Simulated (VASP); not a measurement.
A run of VASP 6.6.1 is set up as follows.

File INCAR:

```
SYSTEM = Hg8O15
PREC = Accurate ; ENCUT = 520
EDIFF = 1E-7 ; ISMEAR = -1
SIGMA = 0.05 ; LREAL = Auto
LASPH = .TRUE. ; NELM = 80
ALGO = Fast ; ISIF = 2
LWAVE = .FALSE. ; LCHARG = .FALSE.
GGA = PE ; NBANDS = 110
```

File KPOINTS:

```
Automatic mesh
0
G
  2 2 2
  0 0 0
```

The input POSCAR:

```
Hg8O15
1.0
    6.1008900000      0.0000000000      0.0000000000
    0.0000000000      6.0306500000      0.0000000000
    0.0000000000      0.0000000000      9.6329840000
Hg O
8 15
Direct
    0.0011873677      0.0014860753     -0.0005990875
    0.4971954911     -0.0100226344      0.2487097456
    0.5088382187      0.4907152629      0.0255173267
    0.0100032946      0.5029680051      0.2487643497
   -0.0051684262      0.0010338852      0.4991358856
    0.4981399435      0.0013348478      0.7492388651
    0.4907557750      0.5080863589      0.4732754669
   -0.0020670755      0.5016004908      0.7491902821
    0.0721991382      0.0703030353      0.2078391286
    0.4247137713      0.9402321474      0.4596661844
    0.9357295411      0.5678099376      0.0404831981
    0.9239701093      0.9322386476      0.2909504469
    0.5699620875      0.0596973792      0.0401929454
    0.4782839881      0.5195013804      0.2479549431
    0.0624467906      0.4329611236      0.4592467921
    0.0699632349      0.0705834363      0.7062881035
    0.4303883532      0.9136686758      0.9559102351
    0.5655150314      0.4345448666      0.7973117157
    0.9107099128      0.5675507615      0.5418558777
    0.9257664046      0.9318438311      0.7920048450
    0.5649280679      0.0880205285      0.5419069522
    0.4336072278      0.5651007769      0.7027480789
    0.0855145725      0.4336962019      0.9557954212
```

Potentials or basis: VASP PAW PBE potentials, release 64 (Hg, O).

The run is started by

```bash
$ cat potpaw_PBE.64/Hg/POTCAR potpaw_PBE.64/O/POTCAR > POTCAR
$ mpirun -np 1 vasp_std > vasp.out
```

**Question.** What does it give for the pressure?

**Answer.** 2.9 GPa.

**Question.** What does it give for the band gap on the k mesh?

**Answer.** 0.11 eV, indirect (least direct gap 0.15 eV).

**Question.** What does it give for the largest force?

**Answer.** 0.242 eV/Å.

Stress tensor (GPa, compression positive):
```
2.33 0.01 0.07
0.01 2.39 0.03
0.07 0.03 4.09
```

Caveat: the k mesh is coarse (spacing up to 0.52 Å⁻¹), so the values aren't converged; spin-orbit coupling is left out, which moves the levels of the heavy elements. As with any semilocal functional, this PBE gap is likely too small.

Timing: the PBE single point behind this (23 atoms in its input) took 6.5 min of wall time on one MPI rank of Intel Xeon Platinum 8488C (Sapphire Rapids). The host was shared, so the time is rough.
